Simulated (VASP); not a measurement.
# InRh (Pm-3m) in VASP: further runs

The runs below take InRh through single point, relaxation of cell and atoms, with PBE.

Program: VASP 6.6.1. These are calculated values, not measurements. Logs are shortened: lines on timing, memory, paths and dates and some standing lists are left out, and cuts for length are marked.

### 1 Starting point

It takes space group Pm-3m (No. 221, cubic). Conventional cell: a = 3.237 Å, b = 3.237 Å, c = 3.237 Å, α = 90.00°, β = 90.00°, γ = 90.00°. Around In (site symmetry m-3m) lie 8 Rh at 2.80 Å. Around Rh (site symmetry m-3m) lie 8 In at 2.80 Å.

### 2 Single point, PBE (clean slab, lower half held)

INCAR reads:

```
ALGO     = Fast           # electronic algorithm
DIPOL    = 0.5 0.5 0.498
EDIFF    = 1E-6           # SCF threshold, eV
ENCUT    = 520            # plane-wave cutoff, eV
GGA      = PE             # functional
IDIPOL   = 3            
ISIF     = 2              # what is computed and relaxed
ISMEAR   = 0              # smearing method
LASPH    = T              # aspherical terms in the spheres
LCHARG   = F              # write CHGCAR
LDIPOL   = T            
LREAL    = F              # projectors in reciprocal space
LWAVE    = F              # write WAVECAR
NBANDS   = 51             # bands
NELM     = 100            # most SCF steps
PREC     = Accurate       # precision mode
SIGMA    = 0.1            # smearing width, eV
```

KPOINTS reads:

```
k-points
0
Gamma
  9 9 1
```

POSCAR reads:

```
InRh
1.0
    3.2370333780      0.0000000000      0.0000000000
    0.0000000000      3.2370333780      0.0000000000
    0.0000000000      0.0000000000     25.0925834449
In Rh
3 3
Direct
    0.5000000000      0.5000000000      0.3387455109
    0.5000000000      0.5000000000      0.4677491022
    0.5000000000      0.5000000000      0.5979559022
    0.0000000000      0.0000000000      0.4032473066
    0.0000000000      0.0000000000      0.5304336620
    0.0000000000      0.0000000000      0.6521607855
```

Potentials or basis: VASP PAW PBE potentials, release 64 (In_d, Rh_pv).

Launch:

```
> cat potpaw_PBE.64/In_d/POTCAR potpaw_PBE.64/Rh_pv/POTCAR > POTCAR
> mpirun -np 1 vasp_std > vasp.out
```

OUTCAR:

```text
EDIFF = 1E-6
   ENCUT = 520
   GGA = PE
   ISIF = 2
   ISMEAR = 0
   LASPH = T
   LREAL = F
   NELM = 100
   PREC = Accurate

 ion  position               nearest neighbor table
   1  0.500  0.500  0.339-   4 2.80   4 2.80   4 2.80   4 2.80   2 3.24
   2  0.500  0.500  0.468-   5 2.78   5 2.78   5 2.78   5 2.78   4 2.80   4 2.80   4 2.80   4 2.80
                             1 3.24   3 3.27
   3  0.500  0.500  0.598-   6 2.66   6 2.66   6 2.66   6 2.66   5 2.85   5 2.85   5 2.85   5 2.85
                             2 3.27
   4  0.000  0.000  0.403-   2 2.80   2 2.80   2 2.80   2 2.80   1 2.80   1 2.80   1 2.80   1 2.80
                             5 3.19
   5  0.000  0.000  0.530-   2 2.78   2 2.78   2 2.78   2 2.78   3 2.85   3 2.85   3 2.85   3 2.85
                             6 3.05   4 3.19
   6  0.000  0.000  0.652-   3 2.66   3 2.66   3 2.66   3 2.66   5 3.05

  LATTYP: Found a simple tetragonal cell.
 ALAT       =     3.2370333780
 C/A-ratio  =     7.7517221835

  Lattice vectors:

 A1 = (   3.2370333780,   0.0000000000,   0.0000000000)
 A2 = (   0.0000000000,   3.2370333780,   0.0000000000)
 A3 = (   0.0000000000,   0.0000000000,  25.0925834449)

Analysis of symmetry for initial positions (statically):
=====================================================================
 Subroutine PRICEL returns:
 Original cell was already a primitive cell.

 Routine SETGRP: Setting up the symmetry group for a
 simple tetragonal supercell.

 Subroutine GETGRP returns: Found  8 space group operations
 (whereof  8 operations were pure point group operations)
 out of a pool of 16 trial point group operations.

The static configuration has the point symmetry C_4v.

Analysis of symmetry for dynamics (positions and initial velocities):
=====================================================================
 Subroutine PRICEL returns:
 Original cell was already a primitive cell.

 Routine SETGRP: Setting up the symmetry group for a
 simple tetragonal supercell.

 Subroutine GETGRP returns: Found  8 space group operations
 (whereof  8 operations were pure point group operations)
 out of a pool of 16 trial point group operations.

The dynamic configuration has the point symmetry C_4v.

 Subroutine INISYM returns: Found  8 space group operations
 (whereof  8 operations are pure point group operations),
 and found     1 'primitive' translations

----------------------------------------------------------------------------------------

                                     Primitive cell

  volume of cell :     262.9298

  direct lattice vectors                    reciprocal lattice vectors
     3.237033378  0.000000000  0.000000000     0.308924834  0.000000000  0.000000000
     0.000000000  3.237033378  0.000000000     0.000000000  0.308924834  0.000000000
     0.000000000  0.000000000 25.092583445     0.000000000  0.000000000  0.039852413

  length of vectors
     3.237033378  3.237033378 25.092583445     0.308924834  0.308924834  0.039852413

  position of ions in fractional coordinates (direct lattice)
     0.500000000  0.500000000  0.338745511
     0.500000000  0.500000000  0.467749102
     0.500000000  0.500000000  0.597955902
     0.000000000  0.000000000  0.403247307
     0.000000000  0.000000000  0.530433662
     0.000000000  0.000000000  0.652160786

  ion indices of the primitive-cell ions
   primitive index   ion index
                 1           1
                 2           2
                 3           3
                 4           4
                 5           5
                 6           6

----------------------------------------------------------------------------------------

 KPOINTS: k-points

Automatic generation of k-mesh.
 Grid dimensions read from file:
 generate k-points for:    9    9    1

 Generating k-lattice:

  Cartesian coordinates                     Fractional coordinates (reciprocal lattice)
     0.034324982  0.000000000  0.000000000     0.111111111  0.000000000  0.000000000
     0.000000000  0.034324982  0.000000000     0.000000000  0.111111111  0.000000000
     0.000000000  0.000000000  0.039852413     0.000000000  0.000000000  1.000000000

  Length of vectors
     0.034324982  0.034324982  0.039852413

  Shift w.r.t. Gamma in fractional coordinates (k-lattice)
     0.000000000  0.000000000  0.000000000

 Subroutine IBZKPT returns following result:
 ===========================================

 Found     15 irreducible k-points:

 Following reciprocal coordinates:
            Coordinates               Weight
  0.000000  0.000000  0.000000      1.000000
  0.111111  0.000000  0.000000      4.000000
  0.222222  0.000000  0.000000      4.000000
  0.333333  0.000000  0.000000      4.000000
  0.444444  0.000000  0.000000      4.000000
  0.111111  0.111111  0.000000      4.000000
  0.222222  0.111111  0.000000      8.000000
  0.333333  0.111111  0.000000      8.000000
  0.444444  0.111111  0.000000      8.000000
  0.222222  0.222222  0.000000      4.000000
  0.333333  0.222222  0.000000      8.000000
  0.444444  0.222222  0.000000      8.000000
  0.333333  0.333333  0.000000      4.000000
  0.444444  0.333333  0.000000      8.000000
  0.444444  0.444444  0.000000      4.000000
   k-points           NKPTS =     15   k-points in BZ     NKDIM =     15   number of bands    NBANDS=     51
   number of dos      NEDOS =    301   number of ions     NIONS =      6
   total plane-waves  NPLWV = 110592
   dimension x,y,z NGX =    24 NGY =   24 NGZ =  192
   dimension x,y,z NGXF=    48 NGYF=   48 NGZF=  384
   ions per type =               3   3
   NGX,Y,Z   is equivalent  to a cutoff of  12.33, 12.33, 12.72 a.u.
   NGXF,Y,Z  is equivalent  to a cutoff of  24.65, 24.65, 25.44 a.u.
 SYSTEM =  unknown system
   PREC   = accura    normal or accurate (medium, high low for compatibility)
   ISTART =      0    job   : 0-new  1-cont  2-samecut
   ICHARG =      2    charge: 1-file 2-atom 10-const
   ISPIN  =      1    spin polarized calculation?
   LNONCOLLINEAR =      F non collinear calculations
   LSORBIT =      F    spin-orbit coupling
   LASPH  =      T    aspherical Exc in radial PAW
   ENCUT  =  520.0 eV  38.22 Ry    6.18 a.u.   6.02  6.02 46.66*2*pi/ulx,y,z
   NELM   =    100;   NELMIN=  2; NELMDL= -5     # of ELM steps
   EDIFF  = 0.1E-05   stopping-criterion for ELM
   LREAL  =      F    real-space projection
   EDIFFG = 0.1E-04   stopping-criterion for IOM
   NSW    =      0    number of steps for IOM
   IBRION =     -1    ionic relax: 0-MD 1-quasi-New 2-CG
   NFREE  =      0    steps in history (QN), initial steepest desc. (CG)
   ISIF   =      2    stress and relaxation
   ISYM   =      2    0-nonsym 1-usesym 2-fastsym
   POTIM  = 0.5000    time-step for ionic-motion
   TEBEG  =    0.0;   TEEND  =   0.0 temperature during run
   PSTRESS=    0.0 pullay stress
   NELECT =      84.0000    total number of electrons
   NUPDOWN=      -1.0000    fix difference up-down
   EMIN   =  10.00;   EMAX   =-10.00  energy-range for DOS
   EFERMI =   0.00;   METHOD = LEGACY
   ISMEAR =     0;   SIGMA  =   0.10  broadening in eV -4-tet -1-fermi 0-gaus
   EFERMI_NEDOS =   21; number of points for ismear=-14 and -15
   IALGO  =     68    algorithm
   IMIX   =      4    mixing-type and parameters
     AMIX     =   0.40;   BMIX     =  1.00
     AMIX_MAG =   1.60;   BMIX_MAG =  1.00
  volume/ion in A,a.u.               =      43.82       295.72
  Fermi-wavevector in a.u.,A,eV,Ry     =   1.119149  2.114885 17.041230  1.252495
  Thomas-Fermi vector in A             =   2.255786
   LORBIT       =      0    0 simple, 1 ext, 2 COOP (PROOUT), +10 PAW based schemes
   GGA     = PE    functional components
   LHFCALC =     F    Hartree Fock is set to
   AEXX    =    0.0000 exact exchange contribution
   IVDW    =     0    specifies the selected vdW correction
   LEPSILON=     F    determine dielectric tensor
   LRPA    =     F    only Hartree local field effects (RPA)
 non-spin polarized calculation
 RMM-DIIS sequential band-by-band and
 Gauss-broadening in eV      SIGMA  =   0.10
  energy-cutoff  :      520.00
  volume of cell :      262.93
 maximum number of plane-waves:      7150
   NGX = 13   NGY = 13   NGZ = 93

 dipolmoment           0.000000      0.000000     -0.008796 electrons x Angstroem

 number of electron      84.0000010 magnetization

 dipolmoment           0.000000      0.000000      0.029820 electrons x Angstroem

 Free energy of the ion-electron system (eV)
  ---------------------------------------------------
  ext. energy  EPLUGINS =         0.00000000
  ---------------------------------------------------
  free energy    TOTEN  =       -29.42409187 eV

  energy without entropy =      -29.39873976  energy(sigma->0) =      -29.41141582

 E-fermi :   1.7216     XC(G=0):  -5.6332

 val. band max:        1.7112701863   @ k =   0.4444   0.0000   0.0000
 cond. band min:       1.7517374194   @ k =   0.2222   0.0000   0.0000
 fundamental gap:      0.0404672331
 Fermi energy:         1.7215786331

 k-point     1 :       0.0000    0.0000    0.0000
  band No.  band energies     occupation
      1     -44.2942      2.00000
      2     -44.2942      2.00000
      3     -44.2671      2.00000
      4     -44.1575      2.00000
      5     -44.1056      2.00000
      6     -44.1056      2.00000
[... 43 lines left out ...]
     50       7.0241      0.00000
     51       8.7307      0.00000

 k-point     2 :       0.1111    0.0000    0.0000
  band No.  band energies     occupation
      1     -44.3008      2.00000
      2     -44.2937      2.00000
      3     -44.2664      2.00000
      4     -44.1569      2.00000
      5     -44.1121      2.00000
      6     -44.1051      2.00000
[... 694 lines left out ...]
 k-point    15 :       0.4444    0.4444    0.0000
  band No.  band energies     occupation
      1     -44.3434      2.00000
      2     -44.3433      2.00000
      3     -44.2570      2.00000
      4     -44.1544      2.00000
      5     -44.1543      2.00000
      6     -44.1478      2.00000
[... 43 lines left out ...]
     50       5.8724      0.00000
     51       6.3821      0.00000

------------------------ aborting loop because EDIFF is reached ----------------------------------------

 vacuum level on the upper side and lower side of the slab       (xc-potential included)         0.143        -0.389

  FORCE on cell =-STRESS in cart. coord.  units (eV):
  Direction    XX          YY          ZZ          XY          YZ          ZX
  --------------------------------------------------------------------------------------
  -------------------------------------------------------------------------------------
  Total       -0.2069992     -0.2069992      0.6207560      0.0000000      0.0000000      0.0000000
  in kB       -1.2613616     -1.2613616      3.7826119      0.0000000      0.0000000      0.0000000
  external PRESSURE =       0.4199629 kB  Pullay stress =       0.0000000 kB

 VOLUME and BASIS-vectors are now :
 -----------------------------------------------------------------------------
  energy-cutoff  :      520.00
  volume of cell :      262.93
      direct lattice vectors                 reciprocal lattice vectors
     3.237033378  0.000000000  0.000000000     0.308924834  0.000000000  0.000000000
     0.000000000  3.237033378  0.000000000     0.000000000  0.308924834  0.000000000
     0.000000000  0.000000000 25.092583445     0.000000000  0.000000000  0.039852413

 POSITION                                       TOTAL-FORCE (eV/Angst)
 -----------------------------------------------------------------------------------
      1.61852      1.61852      8.50000        -0.000000      0.000000     -0.181583
      1.61852      1.61852     11.73703        -0.000000     -0.000000      0.148957
      1.61852      1.61852     15.00426         0.000000      0.000000     -0.017455
      0.00000      0.00000     10.11852        -0.000000      0.000000     -0.002044
      0.00000      0.00000     13.30995        -0.000000      0.000000      0.031670
      0.00000      0.00000     16.36440        -0.000000      0.000000      0.020455
 -----------------------------------------------------------------------------------
    total drift:                                0.000000      0.000000     -0.000972

  FREE ENERGIE OF THE ION-ELECTRON SYSTEM (eV)
  ---------------------------------------------------
  free  energy   TOTEN  =       -29.4240918726 eV

  energy  without entropy=      -29.3987397635  energy(sigma->0) =      -29.41141582

 vacuum level on the upper side and lower side of the slab         5.949         5.403
```

It took 4.5 min on 1 thread of Intel Xeon Platinum 8559C (Emerald Rapids), shared host; peak memory 0.42 GiB.

Results:

- Free energy: -29.4241 eV
- Largest force: 0.182 eV/Å
- Band gap on the k mesh: none (metal or under the smearing width)

Forces on the atoms (eV/Å):
```
In   0.000  0.000 -0.182
In   0.000  0.000  0.149
In   0.000  0.000 -0.017
Rh   0.000  0.000 -0.002
Rh   0.000  0.000  0.032
Rh   0.000  0.000  0.020
```

Levels at points of the mesh, in eV from the Fermi level:
```csv
k point,band 38,band 39,band 40,band 41,band 42,band 43,band 44,band 45,band 46,band 47
"(0.00, 0.00, 0.00)",-1.23,-1.00,-0.68,-0.68,-0.34,-0.19,-0.06,1.75,3.44,3.94
```

### 3 Single point, PBE

INCAR reads:

```
ALGO     = Normal         # electronic algorithm
EDIFF    = 1E-7           # SCF threshold, eV
ENCUT    = 520            # plane-wave cutoff, eV
GGA      = PE             # functional
ISIF     = 2              # what is computed and relaxed
ISMEAR   = 0              # smearing method
LASPH    = True           # aspherical terms in the spheres
LCHARG   = True           # write CHGCAR
LELF     = True           # ELF
LREAL    = False          # projectors in reciprocal space
LVHAR    = True         
LWAVE    = False          # write WAVECAR
NBANDS   = 21             # bands
NELM     = 100            # most SCF steps
PREC     = Accurate       # precision mode
SIGMA    = 0.1            # smearing width, eV
```

KPOINTS reads:

```
k-points
0
Gamma
  14 14 14
```

POSCAR reads:

```
InRh
1.0
    3.2370333780      0.0000000000      0.0000000000
    0.0000000000      3.2370333780      0.0000000000
    0.0000000000      0.0000000000      3.2370333780
In Rh
1 1
Direct
    0.5000000000      0.5000000000      0.5000000000
    0.0000000000      0.0000000000      0.0000000000
```

Potentials or basis: VASP PAW PBE potentials, release 64 (In_d, Rh_pv).

Launch:

```
> cat potpaw_PBE.64/In_d/POTCAR potpaw_PBE.64/Rh_pv/POTCAR > POTCAR
> mpirun -np 1 vasp_std > vasp.out
```

Run time: 29 s. Hardware: 1 thread of Intel Xeon Platinum 8559C (Emerald Rapids), shared host; peak memory 0.2 GiB.

Results (log left out):

```
Free energy            : -10.6066 eV
Pressure               : 0.1 GPa
Band gap on the k mesh : none (metal or under the smearing width)
```

Levels at points of the mesh, in eV from the Fermi level:
```tsv
k point	band 12	band 13	band 14	band 15	band 16	band 17
(0.00, 0.00, 0.00)	-1.19	-1.19	-1.19	4.51	4.51	4.51
(0.50, 0.00, 0.00)	-2.49	-2.49	-1.28	0.02	9.99	10.41
(0.50, 0.50, 0.00)	-2.21	-1.73	-1.73	-0.51	2.69	3.45
(0.50, 0.50, 0.50)	-0.46	-0.46	0.14	4.20	4.20	4.20
```

### 4 Relaxation of cell and atoms, PBE

This run uses another cell than the first one, of 16.32 Å³/atom, 0.962 times its volume.

INCAR reads:

```
ALGO = Fast ; EDIFF = 1E-7
EDIFFG = -0.005 ; ENCUT = 600
GGA = PE ; IBRION = 2
ISIF = 3 ; ISMEAR = 0
LASPH = True ; LCHARG = False
LREAL = False ; LWAVE = False
NELM = 100 ; NSW = 100
PREC = Accurate ; SIGMA = 0.1
```

KPOINTS is that of step 3.

POSCAR reads:

```
InRh
1.0
    3.1960000000      0.0000000000      0.0000000000
    0.0000000000      3.1960000000      0.0000000000
    0.0000000000      0.0000000000      3.1960000000
In Rh
1 1
Direct
    0.5000000000      0.5000000000      0.5000000000
    0.0000000000      0.0000000000      0.0000000000
```

Launch:

```
> cat potpaw_PBE.64/In_d/POTCAR potpaw_PBE.64/Rh_pv/POTCAR > POTCAR
> mpirun -np 1 vasp_std > vasp.out
```

It took 3.6 min on 1 thread of Intel Xeon Platinum 8559C (Emerald Rapids), shared host; peak memory 0.23 GiB.

The run converged. Its results:

| Property | Result |
| --- | --- |
| Free energy | -10.6058 eV |
| Relaxed volume | 16.97 Å³/atom |
| Relaxed cell | a = 3.237 Å, b = 3.237 Å, c = 3.237 Å, α = 90.00°, β = 90.00°, γ = 90.00° |
| Space group after relaxing (to 0.05 Å) | Pm-3m (No. 221) |
| Energy gained by relaxing | 12.6 meV/atom |
| Ionic steps | 5 |
| Pressure after relaxing | 0.0 GPa |
| Band gap on the k mesh | none (metal or under the smearing width) |

The path:
```csv
step,energy change (eV),largest force (eV/Å),pressure (GPa),volume (Å³)
1,0.0000,0.0000,6.51,32.65
2,0.0216,0.0000,-7.30,35.88
3,-0.0252,0.0000,-0.08,33.96
4,-0.0252,0.0000,0.09,33.93
5,-0.0252,0.0000,0.04,33.93
```

Final structure:
```cif
data_structure
_symmetry_space_group_name_H-M 'P 1'
_symmetry_Int_Tables_number 1
_cell_length_a 3.2374
_cell_length_b 3.2374
_cell_length_c 3.2374
_cell_angle_alpha 90.000
_cell_angle_beta 90.000
_cell_angle_gamma 90.000
_cell_volume 33.93
loop_
_atom_site_label
_atom_site_type_symbol
_atom_site_fract_x
_atom_site_fract_y
_atom_site_fract_z
_atom_site_occupancy
In1 In 0.50000 0.50000 0.50000 1
Rh1 Rh 0.00000 0.00000 0.00000 1
```

Levels at points of the mesh, in eV from the Fermi level:
| k point | band 10 | band 11 | band 12 | band 13 | band 14 | band 15 | band 16 | band 17 | band 18 |
| --- | --- | --- | --- | --- | --- | --- | --- | --- | --- |
| (0.00, 0.00, 0.00) | -3.22 | -3.22 | -1.19 | -1.19 | -1.19 | 4.51 | 4.51 | 4.51 | 10.45 |
| (0.50, 0.00, 0.00) | -5.92 | -3.20 | -2.49 | -2.49 | -1.28 | 0.02 | 9.99 | 10.41 | 10.41 |
| (0.50, 0.50, 0.00) | -2.87 | -2.20 | -2.20 | -1.73 | -1.73 | -0.51 | 2.69 | 3.45 | 9.74 |
| (0.50, 0.50, 0.50) | -4.54 | -4.54 | -0.46 | -0.46 | 0.14 | 4.20 | 4.20 | 4.20 | 5.47 |

PBE usually gives volumes a little too large and moduli too small. Zero-point motion and thermal expansion aren't in these numbers.

### 5 Overview

```csv
task,cell,k mesh,cutoff (eV),dipole correction,gap on the mesh (eV),pressure (GPa)
single point,"clean slab, lower half held",9 × 9 × 1,520,yes,none,-
single point,"Pm-3m, 16.96 Å³/atom",14 × 14 × 14,520,no,none,0.1
relaxation of cell and atoms,relaxed,14 × 14 × 14,600,no,none,0.0
```

Alike in all rows: level PBE; potentials or basis VASP PAW PBE potentials, release 64 (In_d, Rh_pv); no spin polarisation; smearing gaussian 0.1 eV.

Absolute energies hang on the potentials; compare differences alone.
